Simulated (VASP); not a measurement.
# Cs2Se: band edges, masses and strain, part 5 of 11

The runs below take Cs2Se at its given cell and follow the band edges through several levels. The start is a computed cell from the Materials Project.

VASP 6.6.1, plane waves and PAW; the level of theory is named at each step.

So far, least gap on mesh and path (eV): step 3 (bands on a dense mesh, LDA) 1.07; step 5 (bands with spin-orbit coupling, LDA, spin-orbit coupling) 1.03.

## (7) Dielectric tensor, Born charges and zone-centre modes (continued)

Level of this step: LDA; plane waves and PAW (Cs_sv, Se) (VASP).

OUTCAR, selected parts (step 7):

```text
   k-points           NKPTS =     50   k-points in BZ     NKDIM =     50   number of bands    NBANDS=     18

   NELECT =      24.0000    total number of electrons

  Total       -0.8767875     -0.8767875     -0.3528966      0.0000000      0.0000000     -0.0000000
  in kB       -8.0775562     -8.0775562     -3.2511208      0.0000000      0.0000000     -0.0000000
  external PRESSURE =      -6.4687444 kB  Pullay stress =       0.0000000 kB

 POSITION                                       TOTAL-FORCE (eV/Angst)
 -----------------------------------------------------------------------------------
      2.75250      1.58916      5.20642        -0.000000      0.000000     -0.003138
     -0.00000      3.17832      1.42000         0.000000      0.000000      0.003138
      0.00000      0.00000      0.00000        -0.000000      0.000000      0.000000
 -----------------------------------------------------------------------------------
    total drift:                                0.000000     -0.000000     -0.000000

 MACROSCOPIC STATIC DIELECTRIC TENSOR (including local field effects in DFT)
 ------------------------------------------------------
           3.820075     0.000000     0.000000
           0.000000     3.820075     0.000000
           0.000000     0.000000     3.095119
 ------------------------------------------------------

 PIEZOELECTRIC TENSOR (including local field effects)  for field in x, y, z        (C/m^2)
          XX          YY          ZZ          XY          YZ          ZX
  --------------------------------------------------------------------------------
  x     0.00000     0.00000     0.00000     0.00000     0.00000     0.00000
  y     0.00000     0.00000     0.00000     0.00000     0.00000     0.00000
  z     0.00000     0.00000     0.00000     0.00000     0.00000     0.00000

 BORN EFFECTIVE CHARGES (including local field effects) (in |e|, cummulative output)
 ---------------------------------------------------------------------------------
 ion    1
    1     1.18877     0.00000     0.00000
    2     0.00000     1.18877     0.00000
    3     0.00000     0.00000     0.72097
 ion    2
    1     1.18877     0.00000     0.00000
    2     0.00000     1.18877     0.00000
    3    -0.00000     0.00000     0.72097
 ion    3
    1    -2.37754     0.00000     0.00000
    2     0.00000    -2.37754     0.00000
    3     0.00000     0.00000    -1.44195

 Eigenvectors and eigenvalues of the dynamical matrix
 ----------------------------------------------------

   1 f  =    2.891689 THz    18.169015 2PiTHz   96.456348 cm-1    11.959058 meV
             X         Y         Z           dx          dy          dz
      2.752503  1.589159  5.206419    -0.000000   -0.338678   -0.000000
     -0.000000  3.178317  1.419995    -0.000000   -0.338678   -0.000000
      0.000000  0.000000  0.000000     0.000001    0.877835    0.000000

   2 f  =    2.891689 THz    18.169015 2PiTHz   96.456348 cm-1    11.959058 meV
             X         Y         Z           dx          dy          dz
      2.752503  1.589159  5.206419    -0.338678    0.000000   -0.000000
     -0.000000  3.178317  1.419995    -0.338678    0.000000    0.000000
      0.000000  0.000000  0.000000     0.877835   -0.000001   -0.000000

   3 f  =    2.362069 THz    14.841316 2PiTHz   78.790132 cm-1     9.768727 meV
             X         Y         Z           dx          dy          dz
      2.752503  1.589159  5.206419    -0.000000    0.000000   -0.338353
     -0.000000  3.178317  1.419995    -0.000000    0.000000   -0.338353
      0.000000  0.000000  0.000000     0.000000   -0.000000    0.878086

   4 f  =    1.656728 THz    10.409532 2PiTHz   55.262512 cm-1     6.851675 meV
             X         Y         Z           dx          dy          dz
      2.752503  1.589159  5.206419     0.000000   -0.707107   -0.000000
     -0.000000  3.178317  1.419995    -0.000000    0.707107    0.000000
      0.000000  0.000000  0.000000    -0.000000   -0.000000    0.000000

   5 f  =    1.656728 THz    10.409532 2PiTHz   55.262512 cm-1     6.851675 meV
             X         Y         Z           dx          dy          dz
      2.752503  1.589159  5.206419     0.707107    0.000000   -0.000000
     -0.000000  3.178317  1.419995    -0.707107   -0.000000    0.000000
      0.000000  0.000000  0.000000     0.000000    0.000000    0.000000

   6 f  =    1.532272 THz     9.627547 2PiTHz   51.111085 cm-1     6.336964 meV
             X         Y         Z           dx          dy          dz
      2.752503  1.589159  5.206419     0.000000   -0.000000   -0.707107
     -0.000000  3.178317  1.419995     0.000000   -0.000000    0.707107
      0.000000  0.000000  0.000000    -0.000000   -0.000000    0.000000

   7 f/i=    0.000177 THz     0.001114 2PiTHz    0.005914 cm-1     0.000733 meV
             X         Y         Z           dx          dy          dz
      2.752503  1.589159  5.206419     0.000000    0.000000   -0.620900
     -0.000000  3.178317  1.419995     0.000000    0.000000   -0.620900
      0.000000  0.000000  0.000000     0.000000    0.000000   -0.478504

   8 f/i=    0.001296 THz     0.008143 2PiTHz    0.043228 cm-1     0.005360 meV
             X         Y         Z           dx          dy          dz
      2.752503  1.589159  5.206419    -0.031672   -0.619915   -0.000000
     -0.000000  3.178317  1.419995    -0.031672   -0.619915   -0.000000
      0.000000  0.000000  0.000000    -0.024439   -0.478339   -0.000000

   9 f/i=    0.001296 THz     0.008143 2PiTHz    0.043228 cm-1     0.005360 meV
             X         Y         Z           dx          dy          dz
      2.752503  1.589159  5.206419     0.619915   -0.031672   -0.000000
     -0.000000  3.178317  1.419995     0.619915   -0.031672   -0.000000
      0.000000  0.000000  0.000000     0.478339   -0.024439   -0.000000

 MACROSCOPIC STATIC DIELECTRIC TENSOR IONIC CONTRIBUTION
 ------------------------------------------------------
           2.823265    -0.000000    -0.000000
          -0.000000     2.823265     0.000000
          -0.000000     0.000000     1.556780
 ------------------------------------------------------

 ELASTIC MODULI CONTR FROM IONIC RELAXATION (kBar)
 Direction    XX          YY          ZZ          XY          YZ          ZX
 --------------------------------------------------------------------------------
 XX         -98.1086    -75.8353    -75.7046     -0.0000     24.5044      0.0000
 YY         -75.8353    -98.1086    -75.7046      0.0000    -24.5044     -0.0000
 ZZ         -75.7046    -75.7046    -65.8970     -0.0000     -0.0000      0.0000
 XY          -0.0000      0.0000     -0.0000    -11.1366      0.0000     24.6244
 YZ          24.5044    -24.5044     -0.0000      0.0000    -53.9181     -0.0000
 ZX           0.0000     -0.0000      0.0000     24.6244     -0.0000    -54.4474
 --------------------------------------------------------------------------------

 PIEZOELECTRIC TENSOR IONIC CONTR  for field in x, y, z        (C/m^2)
          XX          YY          ZZ          XY          YZ          ZX
  --------------------------------------------------------------------------------
  x    -0.00000    -0.00000    -0.00000     0.00000    -0.00000    -0.00000
  y    -0.00000    -0.00000    -0.00000     0.00000     0.00000    -0.00000
  z    -0.00000    -0.00000    -0.00000     0.00000    -0.00000    -0.00000

[... 7 parts as in an earlier step ...]

[... 3 further parts left out ...]
```

Energies printed during the response cycles are not total energies of the cell. The dielectric response converges more slowly with the mesh than energies do, so tensor and charges may still move on a finer one.

This step gave:

| Item | Value |
| --- | --- |
| bands | 18 |
| irreducible k points | 50 |
| pressure of the cell | -0.6469 GPa |
| largest force of the cell | 0.003138 eV/Å |
| Fermi energy | 0.1034 eV |
| least direct gap on the k-mesh | 1.506 eV |

Electronic dielectric tensor with local fields:

```
3.82 0.00 0.00
0.00 3.82 0.00
0.00 0.00 3.10
```

Ionic part of the static dielectric tensor:

```
2.82 0.00 0.00
0.00 2.82 0.00
0.00 0.00 1.56
```

Born effective charge (e), principal values of the symmetric part by kind of site:

| atom | atoms with these values | low | middle | high | mean |
| --- | --- | --- | --- | --- | --- |
| Cs1 | 2 | 0.72 | 1.19 | 1.19 | 1.03 |
| Se3 | 1 | -2.38 | -2.38 | -1.44 | -2.07 |

In full for Se3:

```
-2.38  0.00  0.00
 0.00 -2.38  0.00
 0.00  0.00 -1.44
```

Infrared lines, with heights relative to the strongest:

| position (cm⁻¹) | lines merged | squared mode dipole, relative |
| --- | --- | --- |
| 51 | 1 | 0.0 |
| 55 | 2 | 0.0 |
| 79 | 1 | 18 |
| 96 | 2 | 100 |

Transverse limit, no LO-TO splitting. The modes at Γ (shares of kinetic energy by element, %):

| mode | frequency (cm⁻¹) | symmetry | IR | Cs % | Se % |
| --- | --- | --- | --- | --- | --- |
| 1 | 0.0 | acoustic | 1.7e-8 | 77 | 23 |
| 2 | 0.0 | acoustic | 1.7e-8 | 77 | 23 |
| 3 | 0.0 | acoustic | 2.9e-10 | 77 | 23 |
| 4 | 51.1 | A1g | 0 | 100 | 0 |
| 5 | 55.3 | Eg | 0 | 100 | 0 |
| 6 | 55.3 | Eg | 0 | 100 | 0 |
| 7 | 78.8 | A2u | 0.034 | 23 | 77 |
| 8 | 96.5 | Eu | 0.093 | 23 | 77 |
| 9 | 96.5 | Eu | 0.093 | 23 | 77 |

Displacements in mode 4 (51.1 cm⁻¹), the largest set to 1:
```
Cs1  0.00  0.00 -1.00
Cs2  0.00  0.00  1.00
Se3  0.00  0.00  0.00
```

Displacements in mode 9 (96.5 cm⁻¹), the largest set to 1:
```
Cs1  0.00 -0.30  0.00
Cs2  0.00 -0.30  0.00
Se3  0.00  1.00  0.00
```

## (8) Bands on the mesh of the strain series

The unstrained gap is taken on the mesh of the strained cells, so that mesh errors cancel.

Contents of INCAR:

```
SYSTEM = Cs2Se
PREC = Accurate
ENCUT = 400
EDIFF = 1E-06
NELM = 100
ISMEAR = 0
SIGMA = 0.02
LREAL = .FALSE.
ALGO = Normal
GGA = CA
NBANDS = 25
LORBIT = 11
LWAVE = .FALSE.
LCHARG = .FALSE.
KPAR = 4
ISIF = 2
```

Contents of POSCAR:

```
Cs2Se
1.0
    5.5050069140      0.0000000000      0.0000000000
   -2.7525034570      4.7674758360      0.0000000000
    0.0000000000      0.0000000000      6.6264140000
Cs Se
2 1
Direct
    0.6666666670      0.3333333330      0.7857068537
    0.3333333330      0.6666666670      0.2142931463
    0.0000000000      0.0000000000      0.0000000000
```

Contents of KPOINTS:

```
Automatic mesh
0
Gamma
6 6 4
0 0 0
```

Contents of KPOINTS_OPT:

```
Line mode
16
Line-mode
Reciprocal
  0.00000000   0.00000000   0.00000000 GAMMA
  0.50000000   0.00000000   0.00000000 M

  0.50000000   0.00000000   0.00000000 M
  0.33333333   0.33333333   0.00000000 K

  0.33333333   0.33333333   0.00000000 K
  0.00000000   0.00000000   0.00000000 GAMMA

  0.00000000   0.00000000   0.00000000 GAMMA
  0.00000000   0.00000000   0.50000000 A

  0.00000000   0.00000000   0.50000000 A
  0.50000000   0.00000000   0.50000000 L

  0.50000000   0.00000000   0.50000000 L
  0.33333333   0.33333333   0.50000000 H

  0.33333333   0.33333333   0.50000000 H
  0.00000000   0.00000000   0.50000000 A

  0.50000000   0.00000000   0.50000000 L
  0.50000000   0.00000000   0.00000000 M

  0.33333333   0.33333333   0.00000000 K
  0.33333333   0.33333333   0.50000000 H
```

The projector-augmented-wave data sets are Cs_sv and Se (LDA family, release 64).

Started as:

```sh
> mpirun -np 4 vasp_std
```

The log of the run:

```text
[... set-up lines as in an earlier step ...]
 entering main loop
       N       E                     dE             d eps       ncg     rms          rms(c)
DAV:   1     0.131592193381E+03    0.13159E+03   -0.74936E+03  1200   0.610E+02
DAV:   2     0.207616407304E+01   -0.12952E+03   -0.12394E+03  1602   0.136E+02
DAV:   3    -0.108598482676E+02   -0.12936E+02   -0.12895E+02  1561   0.452E+01
DAV:   4    -0.110255279150E+02   -0.16568E+00   -0.16564E+00  1376   0.604E+00
DAV:   5    -0.110269397687E+02   -0.14119E-02   -0.14118E-02  1636   0.558E-01    0.376E+00
DAV:   6    -0.939098796590E+01    0.16360E+01   -0.25007E+00  1328   0.424E+00    0.189E+00
DAV:   7    -0.912948015688E+01    0.26151E+00   -0.11202E+00  1461   0.275E+00    0.118E+00
DAV:   8    -0.911548130930E+01    0.13999E-01   -0.22682E-01  1452   0.137E+00    0.487E-01
DAV:   9    -0.910630921981E+01    0.91721E-02   -0.27931E-01  1386   0.139E+00    0.496E-01
DAV:  10    -0.909755516744E+01    0.87541E-02   -0.23605E-02  1308   0.490E-01    0.235E-01
DAV:  11    -0.909475198808E+01    0.28032E-02   -0.34368E-02  1403   0.448E-01    0.910E-02
DAV:  12    -0.909419448766E+01    0.55750E-03   -0.51019E-03  1319   0.232E-01    0.416E-02
DAV:  13    -0.909420034614E+01   -0.58585E-05   -0.17396E-04  1433   0.442E-02    0.125E-02
DAV:  14    -0.909419884425E+01    0.15019E-05   -0.70215E-06  1476   0.107E-02    0.545E-03
DAV:  15    -0.909419819814E+01    0.64611E-06   -0.79807E-06  1476   0.717E-03
   1 F= -.90941982E+01 E0= -.90941982E+01  d E =-.411329E-26
 Start KPOINTS_OPT (optional k-point list driver)
k-point batch [1-24\144]
       N       E                     dE             ncg
DAV:   1    -0.180104390122E+04   -0.93658E+04     1200
DAV:   2    -0.470581790676E+04   -0.29048E+04     1527
DAV:   3    -0.499983773021E+04   -0.29402E+03     1567
DAV:   4    -0.500367725207E+04   -0.38395E+01     1472
DAV:   5    -0.500371117753E+04   -0.33925E-01     1558
DAV:   6    -0.500371159466E+04   -0.41713E-03     1464
DAV:   7    -0.500371160070E+04   -0.60374E-05     1564
DAV:   8    -0.500371160079E+04   -0.91917E-07     1144
[...]
k-point batch [121-144\144]
       N       E                     dE             ncg
DAV:   1    -0.186645045978E+04   -0.13930E+05     1200
DAV:   2    -0.470329812483E+04   -0.28368E+04     1494
DAV:   3    -0.498991401709E+04   -0.28662E+03     1579
DAV:   4    -0.499352778487E+04   -0.36138E+01     1399
DAV:   5    -0.499355978303E+04   -0.31998E-01     1611
DAV:   6    -0.499356017633E+04   -0.39330E-03     1486
DAV:   7    -0.499356018275E+04   -0.64204E-05     1557
DAV:   8    -0.499356018285E+04   -0.96470E-07     1173
```

Wall time 46 s (4 MPI ranks of Intel Xeon Platinum 8488C (Sapphire Rapids), shared host); peak memory 1 GiB.

From OUTCAR (step 8):

```text
   k-points           NKPTS =     24   k-points in BZ     NKDIM =     24   number of bands    NBANDS=     25

   NELECT =      24.0000    total number of electrons

 E-fermi :   0.1299

 k-point     1 :       0.0000    0.0000    0.0000
  band No.  band energies     occupation
    ...
      8      -8.1675      2.00000
      9      -8.1675      2.00000
     10      -0.5942      2.00000
     11      -0.4533      2.00000
     12      -0.4533      2.00000
     13       1.0526      0.00000
     14       3.7208      0.00000
     15       4.2145      0.00000
     16       4.2145      0.00000
     17       4.8737      0.00000
    ...

  Total       -0.8801276     -0.8801276     -0.3578228      0.0000000      0.0000000     -0.0000000
  in kB       -8.1083279     -8.1083279     -3.2965046      0.0000000      0.0000000     -0.0000000
  external PRESSURE =      -6.5043868 kB  Pullay stress =       0.0000000 kB

 POSITION                                       TOTAL-FORCE (eV/Angst)
 -----------------------------------------------------------------------------------
      2.75250      1.58916      5.20642        -0.000000      0.000000     -0.002980
     -0.00000      3.17832      1.42000         0.000000      0.000000      0.002980
      0.00000      0.00000      0.00000        -0.000000      0.000000     -0.000000
 -----------------------------------------------------------------------------------
    total drift:                                0.000000     -0.000000     -0.000000

  FREE ENERGIE OF THE ION-ELECTRON SYSTEM (eV)
  ---------------------------------------------------
  free  energy   TOTEN  =        -9.0941981981 eV

  energy  without entropy=       -9.0941981981  energy(sigma->0) =       -9.09419820

[... 8 parts as in an earlier step ...]

[... 8 further parts left out ...]
```

Numbers from this step:

| Item | Value |
| --- | --- |
| electronic steps | 15 |
| bands | 25 |
| irreducible k points | 24 |
| free energy (TOTEN) | -9.094 eV |
| Fermi energy | 0.1299 eV |
| pressure | -0.6504 GPa |
| least gap on mesh and path | 1.067 eV |
| least direct gap on mesh and path | 1.506 eV |

The electronic bands at the labelled points (eV, zero at the valence-band top; v1 is the highest filled band, c1 the lowest empty one):

| point | v4 | v3 | v2 | v1 | c1 | c2 | c3 | c4 |
| --- | --- | --- | --- | --- | --- | --- | --- | --- |
| Γ | -8.15 | -0.58 | -0.44 | -0.44 | 1.07 | 3.74 | 4.23 | 4.23 |
| 0.53 of the way | -8.02 | -0.64 | -0.29 | -0.27 | 1.98 | 2.91 | 3.56 | 4.20 |
| M | -8.01 | -0.61 | -0.16 | 0.00 | 2.58 | 2.79 | 2.87 | 4.36 |
| 0.53 of the way | -8.02 | -0.47 | -0.19 | -0.03 | 2.58 | 2.67 | 2.81 | 4.49 |
| K | -8.03 | -0.27 | -0.27 | -0.06 | 2.60 | 2.60 | 2.72 | 4.91 |
| 0.47 of the way | -8.01 | -0.57 | -0.37 | -0.15 | 2.15 | 2.84 | 3.33 | 4.36 |
| Γ | -8.15 | -0.58 | -0.44 | -0.44 | 1.07 | 3.74 | 4.23 | 4.23 |
| 0.47 of the way | -8.17 | -0.68 | -0.46 | -0.46 | 1.52 | 3.85 | 3.95 | 3.95 |
| A | -8.19 | -0.77 | -0.47 | -0.47 | 2.64 | 3.08 | 3.70 | 3.70 |
| 0.53 of the way | -8.04 | -0.63 | -0.32 | -0.29 | 2.60 | 3.31 | 4.04 | 4.09 |
| L | -7.93 | -0.63 | -0.14 | -0.06 | 2.75 | 3.21 | 3.73 | 4.48 |
| 0.53 of the way | -7.95 | -0.50 | -0.22 | -0.11 | 2.97 | 3.28 | 3.85 | 3.90 |
| H | -7.97 | -0.31 | -0.31 | -0.19 | 3.24 | 3.24 | 3.70 | 4.26 |
| 0.47 of the way | -8.02 | -0.53 | -0.42 | -0.19 | 2.67 | 3.39 | 3.72 | 4.20 |
| A | -8.19 | -0.77 | -0.47 | -0.47 | 2.64 | 3.08 | 3.70 | 3.70 |
| jump to L | -7.93 | -0.63 | -0.14 | -0.06 | 2.75 | 3.21 | 3.73 | 4.48 |
| 0.53 of the way | -7.98 | -0.62 | -0.16 | -0.03 | 2.71 | 2.88 | 3.18 | 4.42 |
| M | -8.01 | -0.61 | -0.16 | 0.00 | 2.58 | 2.79 | 2.87 | 4.36 |
| jump to K | -8.03 | -0.27 | -0.27 | -0.06 | 2.60 | 2.60 | 2.72 | 4.91 |
| 0.53 of the way | -7.99 | -0.29 | -0.29 | -0.14 | 2.88 | 2.88 | 3.15 | 4.62 |
| H | -7.97 | -0.31 | -0.31 | -0.19 | 3.24 | 3.24 | 3.70 | 4.26 |

Of the projections kept (Cs, Se), the largest for each band there; the rest of the weight can lie on other orbitals:

| point | v4 | v3 | v2 | v1 | c1 | c2 | c3 | c4 |
| --- | --- | --- | --- | --- | --- | --- | --- | --- |
| Γ | Cs 1.00 | Se 0.93 | Se 0.88 | Se 0.88 | Cs 0.69 | Se 0.53 | Cs 0.94 | Cs 0.94 |
| M | Cs 0.87 | Se 0.88 | Se 0.86 | Se 0.89 | Cs 0.97 | Cs 0.60 | Cs 0.91 | Cs 0.92 |
| K | Cs 0.85 | Se 0.85 | Se 0.85 | Se 0.92 | Cs 0.87 | Cs 0.87 | Cs 0.95 | Cs 0.97 |
| Γ | Cs 1.00 | Se 0.93 | Se 0.88 | Se 0.88 | Cs 0.69 | Se 0.53 | Cs 0.94 | Cs 0.94 |
| A | Cs 1.00 | Se 0.91 | Se 0.89 | Se 0.89 | Se 0.54 | Cs 0.63 | Cs 0.94 | Cs 0.94 |
| L | Cs 0.90 | Se 0.89 | Se 0.86 | Se 0.87 | Cs 0.93 | Cs 0.74 | Cs 0.95 | Cs 0.51 |

The value for the least gap on mesh and path stays at 1.07 eV, as in step 3 (changed since: k-mesh 6×6×4 and points per path segment 16).

[end of part 5 of 11]

[Lines on the potential files, build, host, timing and source positions are cut from VASP's logs without a mark.]

[Logs are printed without paths, hosts, clocks, repeated set-up lines and the standing remarks that a program may print on its own settings, such as how far it seeks lower states.]

[Hosts, paths, dates, database ids (printed as entryN), source tags and the programs' standing remarks are cut or masked in the printed files.]

[In band tables of VASP the shares of atoms and orbitals are scaled to a sum of 1 inside the atoms' spheres.]
